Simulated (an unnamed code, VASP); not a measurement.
# MgTe in two plane-wave programs

Aim: how closely do two programs agree when they are given the same cell, functional and k mesh? The cell is taken from a series of runs on this material, whose earlier steps may have relaxed, scaled, displaced or heated it; both programs get it as it stands.

Method: plane waves, with VASP 6.6.1 beside it; PBE, in the unnamed code.

## Step 1: Set-up

Symmetry: I-4m2, No. 119, tetragonal system. The conventional cell has a = 4.571 Å, b = 4.571 Å, c = 6.658 Å, α = 90.00°, β = 90.00°, γ = 90.00°. Nearest to Te lie 4 Mg at 2.83 Å. Nearest to Mg lie 4 Te at 2.83 Å. Farther neighbours and most contacts between anions are not listed.

## Step 2: unnamed code: single point, PBE

The unnamed code runs on its default PAW (the set named soft_2) files.

With cell and atoms fixed, the geometry can't cause a difference; cores, projectors, grids and the points listed under the comparison can.

The input, input.yaml:

```yaml
crystal:
  lattice:
    - [0.0, 3.2319988239, 3.3289587886]
    - [3.2319988239, 0.0, 3.3289587886]
    - [3.2319988239, 3.2319988239, 0.0]
  atoms:
    - { symbol: Te, position: [0.25, 0.25, 0.25] }
    - { symbol: Mg, position: [0.0, 0.0, 0.0] }
kpoints:
  mp_grid: { grid: [7, 7, 7] }
scf:
  occupations: { method: fixed }
hamiltonian:
  xc: pbe
  pseudopotentials: { kind: paw }
output:
  optics:
    e_range: [0, 14]
    de: 0.05
    sigma: 0.1
    nscf_kmesh: { grid: [6, 6, 6] }
    bands: { spectra_wanted_up_to: 14 }
```

Run with:

```console
$ dft run input.yaml --threads 4 --pin off --max-ram 8192MiB --backend cpu --events-out ev --progress --plain --runs-dir out
```

Numbers of over 12 decimals in the logs are rounded to 6 here.

Output:

```text
Engine: dft, x86_64-unknown-linux-gnu
Pseudopotentials: kind: paw
Pseudopotential: Te, paw, valence charge 16, recommended cutoff 420 eV (normal), Te.paw
Pseudopotential: Mg, paw, valence charge 10, recommended cutoff 420 eV (normal), Mg.paw
Functional definition: PBE
  parameter kappa = 0.804
  parameter beta = 0.066725
  exchange = pbe_x(kappa = kappa, mu = beta*pi^2/3)
  correlation = pbe_c(beta = beta)
Crystal: 2 atoms, lattice volume = 69.547 Å³
Basis set: ecut = 420 eV, 1387 PW (Γ)
Bands: 17, of which v1, the nominal top of the filled ones, is band 13 counted from 1 (12 counted from 0)
Symmetry: 8 space group operations
Space group: I-4m2 (ITA 119), of the structure as read, at distance tolerance 4.1e-5 Å
k-points: 40 of 343 (time reversal used)
Non-local potential: Te, projectors of the file, l = 0: 2, l = 1: 2, l = 2: 2, l = 3: 2
Non-local potential: Mg, projectors of the file, l = 0: 3, l = 1: 2, l = 2: 1
PAW form: soft (Blöchl's): semilocal exchange-correlation on the pseudo side does not see the compensation charge
PAW one-centre angular grid: Te, 590 points (default); XC on 64 Gauss nodes
PAW one-centre angular grid: Mg, 110 points (default); XC on 64 Gauss nodes
Initial density: superposition of atomic densities (neutral atoms: chi_scale 0, normalization atom), corrected by the library's trained network
Initial wavefunctions: pseudopotential atomic-orbital guess
Functional: x = pbe(κ = 0.804, μ = 0.219515), c = pbe(β = 0.066725)
SCF iter   1: F=—  HF=-8905.522338 eV  |F-HF|=—  |Δ(HF+E_count)|=         —  Δρ=8.88e-4  dr2=1.04e-3  ethr=1.77e-3  ⟨swp⟩=5.0  Hψ=3074  notcnv=0  defer=78
preconditioner: auto → none  [insulator: Δε(μ)=2.244 eV  Ē_g=9.011 eV  n_scr=14 (ndim 8)  ℏωp=12.6 eV  f_vac=0.126  ε∞_Penn≈3.0]
SCF iter   2: F=—  HF=-8905.520628 eV  |F-HF|=—  |Δ(HF+E_count)|=   1.71e-3  Δρ=3.56e-4  dr2=8.89e-5  ethr=4.01e-6  ⟨swp⟩=2.6  Hψ=1591  notcnv=0  defer=80
SCF iter   3: F=—  HF=-8905.520629 eV  |F-HF|=—  |Δ(HF+E_count)|=   8.90e-7  Δρ=9.99e-5  dr2=4.98e-6  ethr=3.42e-7  ⟨swp⟩=2.0  Hψ=1221  notcnv=0  defer=80
SCF iter   4: F=—  HF=-8905.520634 eV  |F-HF|=—  |Δ(HF+E_count)|=   4.47e-6  Δρ=4.18e-5  dr2=8.94e-7  ethr=1.91e-8  ⟨swp⟩=2.0  Hψ=1040  notcnv=0  defer=58
SCF iter   5: F=—  HF=-8905.520635 eV  |F-HF|=—  |Δ(HF+E_count)|=   6.56e-7  Δρ=8.79e-6  dr2=5.04e-8  ethr=3.44e-9  ⟨swp⟩=2.0  Hψ=840  notcnv=0
SCF iter   6: F=—  HF=-8905.520635 eV  |F-HF|=—  |Δ(HF+E_count)|=   6.32e-8  Δρ=1.00e-6  dr2=6.40e-10  ethr=1.94e-10  ⟨swp⟩=2.0  Hψ=1161  notcnv=0
SCF iter   7: F=—  HF=-8905.520635 eV  |F-HF|=—  |Δ(HF+E_count)|=   2.23e-9  Δρ=1.85e-7  dr2=2.00e-11  ethr=2.46e-12  ⟨swp⟩=2.0  Hψ=1114  notcnv=0
SCF iter   8: F=-8905.520635 eV  HF=-8905.520635 eV  |F-HF|=0.00e0  |Δ(HF+E_count)|=    0.00e0  Δρ=2.54e-8  dr2=1.97e-13  ethr=1.00e-12  ⟨swp⟩=5.5  Hψ=2416  notcnv=0
SCF 1 converged in 8 iterations: F = -8905.520635 eV  dr2 = 1.97e-13
  greatest PAW one-centre occupation: 1.000 electrons in one spin orbital (limit 2), on the Mg atom at site 1 (counted from 0), in its partial waves of l = 0
NSCF: frozen V_eff on 30 k-points
NSCF: frozen V_eff on 1 k-points
[...]
output.optics: what the bands over the 34 summed would add to eps1, eps2 and the energy-loss function is held between a lower and an upper bound (8 Lanczos steps). eps1, eps2 and their loss function (loss_summed_bands) are given on every row as the summed bands alone make them. Along an axis, on a row where the two bounds hold the loss function to about 1 % of the greater of itself and 0.5 % of |1/eps|, its cell (loss_completed) is given, with the completed eps1 and eps2 that it is formed of (a cell that is left empty reads nan in the table and null in the record). The two bounds hold it so along every axis on all 281 rows up to 14.000 eV. [rest of the remark cut]
SCF converged after 8 iterations
Free energy (F): -8905.520635 eV
Harris-Foulkes:  -8905.520635 eV  (|F-HF|=0.00e0)
Internal energy: -8905.520635 eV  (E = F + TS)
E sigma→0 (E₀):  -8905.520635 eV
Fermi energy:    4.052789 eV
--- Per-component energies (eV) ---
  E_band       = -675.256163
  E_kinetic    = 255.827649
  E_local      = -3344.047287  (includes V_loc(G=0)·N_el)
  E_nonlocal   = -214.164684
  E_hartree    = 1589.158347
  E_xc         = -152.949015
  E_vxc        = -141.119243  (∫ρ·V_xc dr)
  E_paw        = -4955.877805  (= ΣΔE_a)
  E_vpaw       = -410.069115  (= ΣTr[D̂ρ^β])
  E_aug_tail   = -0.000176  (compensation charges beyond the density's cutoff)
  E_ewald      = -2083.467663
  E_smearing   = -0.000000  (= −TS)
  E_closure    = 0.000000  (closes the sum)
  Σ components = -8905.520635   (vs F -8905.520635, Δ=0.00e0)
--- Band table (eV; the first three rows and the last of 40) ---
  k-point 0: bands = [... 9 lower, -6.0591, 3.9676, 4.0528, 4.0528, 6.3103, 9.4511, 9.4585, 9.4585]
  k-point 1: bands = [... 9 lower, -5.9685, 3.0989, 3.9005, 3.9766, 7.0662, 9.3935, 9.6538, 9.6696]
  k-point 2: bands = [... 9 lower, -5.7462, 1.8234, 3.7062, 3.8226, 7.3548, 9.6820, 9.8349, 10.3517]
  k-point 39: bands = [... 9 lower, -5.3492, 1.0984, 2.6088, 3.0593, 7.2714, 8.2507, 12.5933, 12.7538]
```

Run time: 27 s. Hardware: 4 threads of AMD EPYC (Zen 3), shared host; peak memory 0.73 GiB.

## Step 3: VASP: single point, PBE

The same cell, functional and mesh now go to VASP, with its own data sets.

Lines of VASP's logs that name or quote its potential files are left out.

The input, INCAR:

```
PREC     = Accurate       # precision mode
ENCUT    = 520            # plane-wave cutoff, eV
EDIFF    = 1E-7           # SCF threshold, eV
ISMEAR   = 0              # smearing method
SIGMA    = 0.01           # smearing width, eV
LREAL    = F              # projectors in reciprocal space
LASPH    = T              # aspherical terms in the spheres
NELM     = 80             # most SCF steps
ALGO     = Normal         # electronic algorithm
ISIF     = 2              # what is computed and relaxed
LWAVE    = F              # write WAVECAR
LCHARG   = F              # write CHGCAR
GGA      = PE             # functional
NBANDS   = 11             # bands
```

The input, POSCAR:

```
MgTe
1.0
    0.0000000000      3.2319988239      3.3289587886
    3.2319988239      0.0000000000      3.3289587886
    3.2319988239      3.2319988239      0.0000000000
Te Mg
1 1
Direct
    0.2500000000      0.2500000000      0.2500000000
    0.0000000000      0.0000000000      0.0000000000
```

The input, KPOINTS:

```
regular mesh
0
Gamma
  7 7 7
```

PAW data sets: Te and Mg (PBE family, release 64).

Run with:

```console
$ mpirun -np 1 vasp_std > vasp.out
```

Output:

```text
[banner, memory and clock lines left out]
POSCAR found type information on POSCAR TeMg
 POSCAR found :  2 types and       2 ions
 LDA part: xc-table for (Slater+PW92), standard interpolation
 POSCAR, INCAR and KPOINTS ok, starting setup
 FFT: planning ... GRIDC
 FFT: planning ... GRID_SOFT
 FFT: planning ... GRID
 WAVECAR not read
 entering main loop
N       E                     dE             d eps       ncg     rms          rms(c)
DAV:   1     0.220335500882E+02    0.22034E+02   -0.28838E+03   880   0.536E+02
DAV:   2    -0.506310465755E+01   -0.27097E+02   -0.25567E+02  1045   0.798E+01
DAV:   3    -0.657902995999E+01   -0.15159E+01   -0.15136E+01  1110   0.212E+01
DAV:   4    -0.660238165350E+01   -0.23352E-01   -0.23350E-01  1090   0.309E+00
DAV:   5    -0.660291340531E+01   -0.53175E-03   -0.53175E-03  1089   0.431E-01    0.280E+00
DAV:   6    -0.642231753208E+01    0.18060E+00   -0.33209E-01   937   0.194E+00    0.181E+00
DAV:   7    -0.639719749605E+01    0.25120E-01   -0.20319E-01  1046   0.162E+00    0.936E-01
DAV:   8    -0.640090643611E+01   -0.37089E-02   -0.12172E-02   946   0.520E-01    0.191E-01
DAV:   9    -0.640077580795E+01    0.13063E-03   -0.52468E-04  1027   0.111E-01    0.826E-02
DAV:  10    -0.640093878468E+01   -0.16298E-03   -0.33161E-04   958   0.836E-02    0.461E-02
DAV:  11    -0.640092734501E+01    0.11440E-04   -0.35793E-05  1045   0.213E-02    0.751E-03
DAV:  12    -0.640092936733E+01   -0.20223E-05   -0.72877E-06   988   0.113E-02    0.706E-03
DAV:  13    -0.640092952388E+01   -0.15655E-06   -0.81232E-07  1057   0.387E-03    0.207E-03
DAV:  14    -0.640092949953E+01    0.24348E-07   -0.46584E-08  1012   0.111E-03
   1 F= -.64009295E+01 E0= -.64009295E+01  d E =-.748838E-20
```

OUTCAR, selected parts (step 3):

```text
 ion  position               nearest neighbor table
   1  0.250  0.250  0.250-   2 2.83   2 2.83   2 2.83   2 2.83
   2  0.000  0.000  0.000-   1 2.83   1 2.83   1 2.83   1 2.83

----------------------------------------------------------------------------------------

  volume of cell :      69.5474

  direct lattice vectors                    reciprocal lattice vectors
     0.000000000  3.231998824  3.328958789    -0.154703027  0.154703027  0.150197113
     3.231998824  0.000000000  3.328958789     0.154703027 -0.154703027  0.150197113
     3.231998824  3.231998824  0.000000000     0.154703027  0.154703027 -0.150197113

 Following reciprocal coordinates:
            Coordinates               Weight
  0.000000  0.000000  0.000000      1.000000
  0.142857  0.000000  0.000000      8.000000
  0.285714 -0.000000  0.000000      8.000000
  0.428571 -0.000000  0.000000      8.000000
  0.142857  0.142857  0.000000      2.000000
  0.285714  0.142857  0.000000      8.000000
  0.428571  0.142857  0.000000      8.000000
 -0.428571  0.142857  0.000000      8.000000
 -0.285714  0.142857  0.000000      8.000000
 -0.142857  0.142857  0.000000      4.000000
  0.285714  0.285714  0.000000      2.000000
  0.428571  0.285714  0.000000      8.000000
 -0.428571  0.285714  0.000000      8.000000
 -0.285714  0.285714  0.000000      4.000000
  0.428571  0.428571  0.000000      2.000000
 -0.428571  0.428571  0.000000      4.000000
  0.142857  0.000000  0.142857      4.000000
  0.285714 -0.000000  0.142857     16.000000
  0.428571 -0.000000  0.142857     16.000000
 -0.428571  0.000000  0.142857     16.000000
 -0.285714  0.000000  0.142857     16.000000
 -0.142857  0.000000  0.142857      8.000000
  0.428571  0.285714  0.142857      8.000000
 -0.428571  0.285714  0.142857     16.000000
 [... further k-points ...]
   k-points           NKPTS =     40   k-points in BZ     NKDIM =     40   number of bands    NBANDS=     11
   number of dos      NEDOS =    301   number of ions     NIONS =      2
   total plane-waves  NPLWV =  46656
[...]
k-point     8 :      -0.4286    0.1429    0.0000
  band No.  band energies     occupation
      1      -7.8270      2.00000
      2      -1.3137      2.00000
      3       0.5979      2.00000
      4       1.2358      2.00000
      5       5.4680      0.00000
      6       6.7341      0.00000
      7       7.6779      0.00000
      8       9.0859      0.00000
      9      10.8443      0.00000
     10      10.9375      0.00000
     11      11.5255      0.00000

 k-point     9 :      -0.2857    0.1429    0.0000
  band No.  band energies     occupation
      1      -7.9627      2.00000
      2      -0.8452      2.00000
      3       0.6490      2.00000
      4       1.4318      2.00000
      5       5.6139      0.00000
      6       7.0276      0.00000
      7       7.6335      0.00000
      8       7.9463      0.00000
      9       9.3723      0.00000
     10      10.9922      0.00000
     11      12.0142      0.00000

 k-point    10 :      -0.1429    0.1429    0.0000
  band No.  band energies     occupation
      1      -8.1838      2.00000
      2       0.0406      2.00000
      3       1.0260      2.00000
      4       1.6119      2.00000
      5       5.4195      0.00000
      6       6.7511      0.00000
      7       7.4428      0.00000
      8       7.6952      0.00000
      9       9.0194      0.00000
     10      10.1962      0.00000
     11      11.6861      0.00000

 [... further k-points ...]

------------------------ aborting loop because EDIFF is reached ----------------------------------------

  FORCE on cell =-STRESS in cart. coord.  units (eV):
  Direction    XX          YY          ZZ          XY          YZ          ZX
  --------------------------------------------------------------------------------------
  augment   -26.01181   -26.01181   -25.98163    -0.00000    -0.00001    -0.00001
  -------------------------------------------------------------------------------------
  Total       -0.0685305     -0.0685305     -0.2840653      0.0000000      0.0000000      0.0000000
  in kB       -1.5787521     -1.5787521     -6.5440707      0.0000000      0.0000000      0.0000000
  external PRESSURE =      -3.2338583 kB  Pullay stress =       0.0000000 kB

 VOLUME and BASIS-vectors are now :
 -----------------------------------------------------------------------------
  energy-cutoff  :      520.00
  volume of cell :       69.55
      direct lattice vectors                 reciprocal lattice vectors
     0.000000000  3.231998824  3.328958789    -0.154703027  0.154703027  0.150197113
     3.231998824  0.000000000  3.328958789     0.154703027 -0.154703027  0.150197113
     3.231998824  3.231998824  0.000000000     0.154703027  0.154703027 -0.150197113

 POSITION                                       TOTAL-FORCE (eV/Angst)
 -----------------------------------------------------------------------------------
      1.61600      1.61600      1.66448        -0.000000     -0.000000      0.000000
      0.00000      0.00000      0.00000         0.000000      0.000000      0.000000
 -----------------------------------------------------------------------------------
    total drift:                                0.000000      0.000000      0.000000

  FREE ENERGIE OF THE ION-ELECTRON SYSTEM (eV)
  ---------------------------------------------------
  free  energy   TOTEN  =        -6.4009294995 eV

  energy  without entropy=       -6.4009294995  energy(sigma->0) =       -6.40092950

[... 14 further parts left out ...]
```

The run ends at a pressure of -0.32 GPa.

## Step 4: Side by side

Known differences besides the potentials themselves: fixed occupations in the unnamed code, narrow Gaussian smearing in VASP; the data sets hold 26 valence electrons in the unnamed code (on its default PAW (the set named soft_2) files) and 8 in VASP; the cutoff is 420 eV in the unnamed code and 520 eV in VASP. Total energies have different zeros and are not compared.

Both answers:

```csv
quantity,unnamed code,VASP,difference
gap on the k mesh (eV),2.258,2.247,+0.010
```

A gap on the mesh is an upper bound, since the band edges may lie between its points.

## Step 5: Summary of results

```json
{"difference in gap on the k mesh (single point, PBE)": "0.010 eV"}
```

What this shows: The difference in gap on the k mesh is 0.010 eV (single point, PBE), within the 0.08 eV picked in this series as the mark of a large difference. The data sets hold unlike numbers of valence electrons (26 in the unnamed code and 8 in VASP), so part of the differences may come from the potentials. How closely two codes agree says nothing of how well the functional describes the real material.

[Lines on the potential files, build, host, timing and source positions are cut from VASP's logs without a mark.]

[Logs are printed without paths, hosts, clocks, repeated set-up lines and the standing remarks that a program may print on its own settings, such as how far it seeks lower states.]

[Hosts, paths, dates, database ids (printed as entryN), source tags and the programs' standing remarks are cut or masked in the printed files.]

[VASP runs that did not converge can be left out without a line of their own.]
